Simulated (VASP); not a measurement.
# PIr2 (Fm-3m) in VASP: notebook

Runs on PIr2. Level: PBEsol. Tasks: single point.

Program: VASP 6.6.1. These are calculated values, not measurements. Logs are shortened: lines on timing, memory, paths and dates and some standing lists are left out, and cuts for length are marked.

## 1. The cell of the first run

The structure is cubic, space group Fm-3m (No. 225). The conventional cell has a = 5.477 Å, b = 5.477 Å, c = 5.477 Å, α = 90.00°, β = 90.00°, γ = 90.00°. P (site symmetry m-3m) has 8 Ir at 2.37 Å within 3.1 Å. Within 3.1 Å of Ir (site symmetry -43m) lie 4 P at 2.37 Å and 6 Ir at 2.74 Å.

## 2. Single point, PBEsol (volume scaled by 0.97)

Input file INCAR:

```
SYSTEM = PIr2
PREC     = Accurate       ! precision mode
ENCUT    = 520            ! plane-wave cutoff, eV
EDIFF    = 1E-6           ! SCF threshold, eV
ISMEAR   = 0              ! smearing method
SIGMA    = 0.1            ! smearing width, eV
LREAL    = .FALSE.        ! projectors in reciprocal space
LASPH    = .TRUE.         ! aspherical terms in the spheres
NELM     = 60             ! most SCF steps
ALGO     = Normal         ! electronic algorithm
ISIF     = 2              ! what is computed and relaxed
LWAVE    = .FALSE.        ! write WAVECAR
LCHARG   = .FALSE.        ! write CHGCAR
GGA      = PS             ! functional
NBANDS   = 18             ! bands
```

Input file KPOINTS:

```
Automatic mesh
0
G
  14 14 14
  0 0 0
```

Input file POSCAR:

```
PIr2
1.0
    0.0000000000      2.7383972777      2.7383972777
    2.7383972777      0.0000000000      2.7383972777
    2.7383972777      2.7383972777      0.0000000000
P Ir
1 2
Direct
    0.0000000000      0.0000000000      0.0000000000
    0.2500000000      0.2500000000      0.2500000000
    0.7500000000      0.7500000000      0.7500000000
```

Potentials or basis: VASP PAW PBE potentials, release 64 (P, Ir).

The run is started by

```
$ cat potpaw_PBE.64/P/POTCAR potpaw_PBE.64/Ir/POTCAR > POTCAR
$ mpirun -np 1 vasp_std > vasp.out
```

OUTCAR:

```text
SYSTEM = PIr2
   PREC = Accurate
   ENCUT = 520
   EDIFF = 1E-6
   ISMEAR = 0
   LREAL = .FALSE.
   LASPH = .TRUE.
   NELM = 60
   ISIF = 2
   GGA = PS

 ion  position               nearest neighbor table
   1  0.000  0.000  0.000-   3 2.37   3 2.37   3 2.37   2 2.37   3 2.37   2 2.37   2 2.37   2 2.37

   2  0.250  0.250  0.250-   1 2.37   1 2.37   1 2.37   1 2.37   3 2.74   3 2.74   3 2.74   3 2.74
                             3 2.74   3 2.74
   3  0.750  0.750  0.750-   1 2.37   1 2.37   1 2.37   1 2.37   2 2.74   2 2.74   2 2.74   2 2.74
                             2 2.74   2 2.74

  LATTYP: Found a face centered cubic cell.
 ALAT       =     5.4767945554

  Lattice vectors:

 A1 = (   0.0000000000,   2.7383972777,   2.7383972777)
 A2 = (   2.7383972777,   0.0000000000,   2.7383972777)
 A3 = (   2.7383972777,   2.7383972777,   0.0000000000)

Analysis of symmetry for initial positions (statically):
=====================================================================
 Subroutine PRICEL returns:
 Original cell was already a primitive cell.

 Routine SETGRP: Setting up the symmetry group for a
 face centered cubic supercell.

 Subroutine GETGRP returns: Found 48 space group operations
 (whereof 48 operations were pure point group operations)
 out of a pool of 48 trial point group operations.

The static configuration has the point symmetry O_h .

Analysis of symmetry for dynamics (positions and initial velocities):
=====================================================================
 Subroutine PRICEL returns:
 Original cell was already a primitive cell.

 Routine SETGRP: Setting up the symmetry group for a
 face centered cubic supercell.

 Subroutine GETGRP returns: Found 48 space group operations
 (whereof 48 operations were pure point group operations)
 out of a pool of 48 trial point group operations.

The dynamic configuration has the point symmetry O_h .

 Subroutine INISYM returns: Found 48 space group operations
 (whereof 48 operations are pure point group operations),
 and found     1 'primitive' translations

----------------------------------------------------------------------------------------

                                     Primitive cell

  volume of cell :      41.0695

  direct lattice vectors                    reciprocal lattice vectors
     0.000000000  2.738397278  2.738397278    -0.182588554  0.182588554  0.182588554
     2.738397278  0.000000000  2.738397278     0.182588554 -0.182588554  0.182588554
[... 89 lines left out ...]
   EDIFFG = 0.1E-04   stopping-criterion for IOM
   NSW    =      0    number of steps for IOM
   IBRION =     -1    ionic relax: 0-MD 1-quasi-New 2-CG
   NFREE  =      0    steps in history (QN), initial steepest desc. (CG)
   ISIF   =      2    stress and relaxation
   ISYM   =      2    0-nonsym 1-usesym 2-fastsym
   POTIM  = 0.5000    time-step for ionic-motion
   TEBEG  =    0.0;   TEEND  =   0.0 temperature during run
   PSTRESS=    0.0 pullay stress
   NELECT =      23.0000    total number of electrons
   NUPDOWN=      -1.0000    fix difference up-down
   EMIN   =  10.00;   EMAX   =-10.00  energy-range for DOS
   EFERMI =   0.00;   METHOD = LEGACY
   ISMEAR =     0;   SIGMA  =   0.10  broadening in eV -4-tet -1-fermi 0-gaus
   EFERMI_NEDOS =   21; number of points for ismear=-14 and -15
   IALGO  =     38    algorithm
   IMIX   =      4    mixing-type and parameters
     AMIX     =   0.40;   BMIX     =  1.00
     AMIX_MAG =   1.60;   BMIX_MAG =  1.00
  volume/ion in A,a.u.               =      13.69        92.38
  Fermi-wavevector in a.u.,A,eV,Ry     =   1.349411  2.550017 24.774994  1.820911
  Thomas-Fermi vector in A             =   2.477000
   LORBIT       =      0    0 simple, 1 ext, 2 COOP (PROOUT), +10 PAW based schemes
   GGA     = PS    functional components
   LHFCALC =     F    Hartree Fock is set to
   AEXX    =    0.0000 exact exchange contribution
   IVDW    =     0    specifies the selected vdW correction
   LEPSILON=     F    determine dielectric tensor
   LRPA    =     F    only Hartree local field effects (RPA)
 non-spin polarized calculation
 Gauss-broadening in eV      SIGMA  =   0.10
  energy-cutoff  :      520.00
  volume of cell :       41.07
 maximum number of plane-waves:      1123
 NGX is ok and might be reduce to    30
   NGX = 15   NGY = 15   NGZ = 15

 number of electron      23.0000002 magnetization

 Free energy of the ion-electron system (eV)
  ---------------------------------------------------
  ext. energy  EPLUGINS =         0.00000000
  ---------------------------------------------------
  free energy    TOTEN  =       -26.66656032 eV

  energy without entropy =      -26.66335522  energy(sigma->0) =      -26.66495777

 E-fermi :  10.3273     XC(G=0): -13.2603

 val. band max:       10.2863648616   @ k =   0.3571   0.1429   0.0000
 cond. band min:      10.3353032732   @ k =   0.5000   0.3571   0.1429
 fundamental gap:      0.0489384116
 Fermi energy:        10.3273099943

 k-point     1 :       0.0000    0.0000    0.0000
  band No.  band energies     occupation
      1      -4.4846      2.00000
      2       2.4131      2.00000
      3       2.4131      2.00000
      4       2.4131      2.00000
      5       4.0766      2.00000
      6       4.0766      2.00000
[... 481 lines left out ...]
      5       4.6281      2.00000
      6       5.0590      2.00000
[... 10 lines left out ...]
     17      17.9287      0.00000
     18      17.9388      0.00000

 [... further k-points ...]

------------------------ aborting loop because EDIFF is reached ----------------------------------------

  FORCE on cell =-STRESS in cart. coord.  units (eV):
  Direction    XX          YY          ZZ          XY          YZ          ZX
  --------------------------------------------------------------------------------------
  -------------------------------------------------------------------------------------
  Total        2.9449466      2.9449466      2.9449466     -0.0000000      0.0000000     -0.0000000
  in kB      114.8864073    114.8864073    114.8864073     -0.0000000      0.0000000     -0.0000000
  external PRESSURE =     114.8864073 kB  Pullay stress =       0.0000000 kB

 VOLUME and BASIS-vectors are now :
 -----------------------------------------------------------------------------
  energy-cutoff  :      520.00
  volume of cell :       41.07
      direct lattice vectors                 reciprocal lattice vectors
     0.000000000  2.738397278  2.738397278    -0.182588554  0.182588554  0.182588554
     2.738397278  0.000000000  2.738397278     0.182588554 -0.182588554  0.182588554
     2.738397278  2.738397278  0.000000000     0.182588554  0.182588554 -0.182588554

 POSITION                                       TOTAL-FORCE (eV/Angst)
 -----------------------------------------------------------------------------------
      0.00000      0.00000      0.00000         0.000000      0.000000      0.000000
      1.36920      1.36920      1.36920         0.000000     -0.000000     -0.000000
      4.10760      4.10760      4.10760        -0.000000      0.000000      0.000000
 -----------------------------------------------------------------------------------
    total drift:                               -0.000000      0.000000      0.000000

  FREE ENERGIE OF THE ION-ELECTRON SYSTEM (eV)
  ---------------------------------------------------
  free  energy   TOTEN  =       -26.6665603155 eV

  energy  without entropy=      -26.6633552156  energy(sigma->0) =      -26.66495777
```

OSZICAR:

```text
N       E                     dE             d eps       ncg     rms          rms(c)
DAV:   1     0.187679981319E+03    0.18768E+03   -0.10266E+04  3744   0.120E+03
DAV:   2    -0.182051831077E+02   -0.20589E+03   -0.19442E+03  3746   0.341E+02
DAV:   3    -0.276385302242E+02   -0.94333E+01   -0.92247E+01  4704   0.777E+01
DAV:   4    -0.278347238772E+02   -0.19619E+00   -0.19550E+00  4612   0.108E+01
DAV:   5    -0.278383980271E+02   -0.36741E-02   -0.36734E-02  4728   0.146E+00    0.273E+01
DAV:   6    -0.267938596909E+02    0.10445E+01   -0.25741E+00  4956   0.184E+01    0.104E+01
DAV:   7    -0.266964958380E+02    0.97364E-01   -0.10848E-01  3994   0.254E+00    0.511E+00
DAV:   8    -0.266672743135E+02    0.29222E-01   -0.33670E-02  4278   0.981E-01    0.738E-01
DAV:   9    -0.266666503450E+02    0.62397E-03   -0.26734E-03  4184   0.409E-01    0.387E-01
DAV:  10    -0.266665815881E+02    0.68757E-04   -0.45070E-04  4574   0.210E-01    0.982E-02
DAV:  11    -0.266665615143E+02    0.20074E-04   -0.38244E-05  4532   0.537E-02    0.287E-02
DAV:  12    -0.266665603498E+02    0.11645E-05   -0.48161E-06  4476   0.124E-02    0.209E-03
DAV:  13    -0.266665603155E+02    0.34303E-07   -0.25212E-07  2014   0.440E-03
   1 F= -.26666560E+02 E0= -.26664958E+02  d E =-.320510E-02
```

stdout:

```text
POSCAR found type information on POSCAR P Ir
 POSCAR found :  2 types and       3 ions
 scaLAPACK will be used
 -----------------------------------------------------------------------------
|                                                                             |
|                                                                             |
|     You enforced a specific xc type in the INCAR file but a different       |
|     I HOPE YOU KNOW WHAT YOU ARE DOING!                                     |
|                                                                             |
 -----------------------------------------------------------------------------

 LDA part: xc-table for (Slater+PW92), standard interpolation
 POSCAR, INCAR and KPOINTS ok, starting setup
 FFT: planning ... GRIDC
 FFT: planning ... GRID_SOFT
 FFT: planning ... GRID
 WAVECAR not read
 entering main loop
```

It took 36 s on 1 thread of Intel Xeon 6975P-C (Granite Rapids), shared host; peak memory 0.22 GiB.

What came out:

```
Free energy : -26.6666 eV
Pressure    : 11.5 GPa
```

Caveat: the cell differs from its parent crystal (volume scaled by 0.97); the PAW data sets were made with another functional, which shifts forces and pressure a little; spin-orbit coupling is left out, which moves the levels of the heavy elements.

## 3. Single point, PBEsol

This run uses another cell than the first one, of 14.11 Å³/atom, 1.031 times its volume.

Input file INCAR:

```
SYSTEM = PIr2
  PREC = Accurate
  ENCUT = 520
  EDIFF = 1E-6
  ISMEAR = 0
  SIGMA = 0.1
  LREAL = .FALSE.
  LASPH = .TRUE.
  NELM = 100
  ALGO = Normal
  ISIF = 2
  LWAVE = .FALSE.
  LCHARG = .FALSE.
  GGA = PS
  NBANDS = 18
```

Input file KPOINTS:

```
regular mesh
0
G
  14 14 14
  0 0 0
```

Input file POSCAR:

```
PIr2
1.0
    0.0000000000      2.7663420372      2.7663420372
    2.7663420372      0.0000000000      2.7663420372
    2.7663420372      2.7663420372      0.0000000000
P Ir
1 2
Direct
    0.0000000000      0.0000000000      0.0000000000
    0.2500000000      0.2500000000      0.2500000000
    0.7500000000      0.7500000000      0.7500000000
```

Potentials or basis: VASP PAW PBE potentials, release 64 (P, Ir).

The run is started by

```
$ cat potpaw_PBE.64/P/POTCAR potpaw_PBE.64/Ir/POTCAR > POTCAR
$ mpirun -np 1 vasp_std > vasp.out
```

OUTCAR:

```text
SYSTEM = PIr2
   PREC = Accurate
   ENCUT = 520
   EDIFF = 1E-6
   ISMEAR = 0
   LREAL = .FALSE.
   LASPH = .TRUE.
   NELM = 100
   ISIF = 2
   GGA = PS

 ion  position               nearest neighbor table
   1  0.000  0.000  0.000-   3 2.40   2 2.40   3 2.40   2 2.40   3 2.40   3 2.40   2 2.40   2 2.40

   2  0.250  0.250  0.250-   1 2.40   1 2.40   1 2.40   1 2.40   3 2.77   3 2.77   3 2.77   3 2.77
                             3 2.77   3 2.77
   3  0.750  0.750  0.750-   1 2.40   1 2.40   1 2.40   1 2.40   2 2.77   2 2.77   2 2.77   2 2.77
                             2 2.77   2 2.77

  LATTYP: Found a face centered cubic cell.
 ALAT       =     5.5326840744

  Lattice vectors:

 A1 = (   0.0000000000,   2.7663420372,   2.7663420372)
 A2 = (   2.7663420372,   0.0000000000,   2.7663420372)
 A3 = (   2.7663420372,   2.7663420372,   0.0000000000)

Analysis of symmetry for initial positions (statically):
=====================================================================
 Subroutine PRICEL returns:
 Original cell was already a primitive cell.

 Routine SETGRP: Setting up the symmetry group for a
 face centered cubic supercell.

 Subroutine GETGRP returns: Found 48 space group operations
 (whereof 48 operations were pure point group operations)
 out of a pool of 48 trial point group operations.

The static configuration has the point symmetry O_h .

Analysis of symmetry for dynamics (positions and initial velocities):
=====================================================================
 Subroutine PRICEL returns:
 Original cell was already a primitive cell.

 Routine SETGRP: Setting up the symmetry group for a
 face centered cubic supercell.

 Subroutine GETGRP returns: Found 48 space group operations
 (whereof 48 operations were pure point group operations)
 out of a pool of 48 trial point group operations.

The dynamic configuration has the point symmetry O_h .

 Subroutine INISYM returns: Found 48 space group operations
[... 118 lines left out ...]
     AMIX     =   0.40;   BMIX     =  1.00
     AMIX_MAG =   1.60;   BMIX_MAG =  1.00
  volume/ion in A,a.u.               =      14.11        95.24
  Fermi-wavevector in a.u.,A,eV,Ry     =   1.335780  2.524258 24.276983  1.784308
  Thomas-Fermi vector in A             =   2.464458
   LORBIT       =      0    0 simple, 1 ext, 2 COOP (PROOUT), +10 PAW based schemes
   GGA     = PS    functional components
   LHFCALC =     F    Hartree Fock is set to
   AEXX    =    0.0000 exact exchange contribution
   IVDW    =     0    specifies the selected vdW correction
   LEPSILON=     F    determine dielectric tensor
   LRPA    =     F    only Hartree local field effects (RPA)
 non-spin polarized calculation
 Gauss-broadening in eV      SIGMA  =   0.10
  energy-cutoff  :      520.00
  volume of cell :       42.34
 maximum number of plane-waves:      1158
 NGX is ok and might be reduce to    30
   NGX = 15   NGY = 15   NGZ = 15

 number of electron      23.0000001 magnetization

 Free energy of the ion-electron system (eV)
  ---------------------------------------------------
  ext. energy  EPLUGINS =         0.00000000
  ---------------------------------------------------
  free energy    TOTEN  =       -26.71623675 eV

  energy without entropy =      -26.71290520  energy(sigma->0) =      -26.71457098

 E-fermi :   9.8415     XC(G=0): -13.0951

 val. band max:        9.8068566540   @ k =   0.3571   0.1429   0.0000
 cond. band min:       9.8564944038   @ k =   0.5000   0.3571   0.1429
 fundamental gap:      0.0496377498
 Fermi energy:         9.8414782554

 k-point     1 :       0.0000    0.0000    0.0000
  band No.  band energies     occupation
      1      -4.6838      2.00000
      2       2.2194      2.00000
      3       2.2194      2.00000
      4       2.2194      2.00000
      5       3.8643      2.00000
      6       3.8643      2.00000
[... 481 lines left out ...]
      5       4.3920      2.00000
      6       4.8063      2.00000
[... 10 lines left out ...]
     17      17.2830      0.00000
     18      17.2955      0.00000

 [... further k-points ...]

------------------------ aborting loop because EDIFF is reached ----------------------------------------

  FORCE on cell =-STRESS in cart. coord.  units (eV):
  Direction    XX          YY          ZZ          XY          YZ          ZX
  --------------------------------------------------------------------------------------
  -------------------------------------------------------------------------------------
  Total        0.3228873      0.3228873      0.3228873     -0.0000000     -0.0000000     -0.0000000
  in kB       12.2183873     12.2183873     12.2183873     -0.0000000     -0.0000000     -0.0000000
  external PRESSURE =      12.2183873 kB  Pullay stress =       0.0000000 kB

 VOLUME and BASIS-vectors are now :
 -----------------------------------------------------------------------------
  energy-cutoff  :      520.00
  volume of cell :       42.34
      direct lattice vectors                 reciprocal lattice vectors
     0.000000000  2.766342037  2.766342037    -0.180744099  0.180744099  0.180744099
     2.766342037  0.000000000  2.766342037     0.180744099 -0.180744099  0.180744099
     2.766342037  2.766342037  0.000000000     0.180744099  0.180744099 -0.180744099

 POSITION                                       TOTAL-FORCE (eV/Angst)
 -----------------------------------------------------------------------------------
      0.00000      0.00000      0.00000         0.000000      0.000000      0.000000
      1.38317      1.38317      1.38317        -0.000000     -0.000000      0.000000
      4.14951      4.14951      4.14951        -0.000000      0.000000     -0.000000
 -----------------------------------------------------------------------------------
    total drift:                               -0.000000      0.000000      0.000000

  FREE ENERGIE OF THE ION-ELECTRON SYSTEM (eV)
  ---------------------------------------------------
  free  energy   TOTEN  =       -26.7162367466 eV

  energy  without entropy=      -26.7129052043  energy(sigma->0) =      -26.71457098
```

stdout:

```text
POSCAR found type information on POSCAR P Ir
 POSCAR found :  2 types and       3 ions
 scaLAPACK will be used
 -----------------------------------------------------------------------------
|                                                                             |
|                                                                             |
|     You enforced a specific xc type in the INCAR file but a different       |
|     I HOPE YOU KNOW WHAT YOU ARE DOING!                                     |
|                                                                             |
 -----------------------------------------------------------------------------

 LDA part: xc-table for (Slater+PW92), standard interpolation
 POSCAR, INCAR and KPOINTS ok, starting setup
 FFT: planning ... GRIDC
 FFT: planning ... GRID_SOFT
 FFT: planning ... GRID
 WAVECAR not read
 entering main loop
```

Wall time 38 s (1 thread of Intel Xeon 6975P-C (Granite Rapids), shared host); peak memory 0.22 GiB.

What came out:

| Item | Value |
| --- | --- |
| Free energy | -26.7162 eV |
| Pressure | 1.2 GPa |

Caveat: the PAW data sets were made with another functional, which shifts forces and pressure a little; spin-orbit coupling is left out, which moves the levels of the heavy elements.

(Part 1 of 2 ends here.)
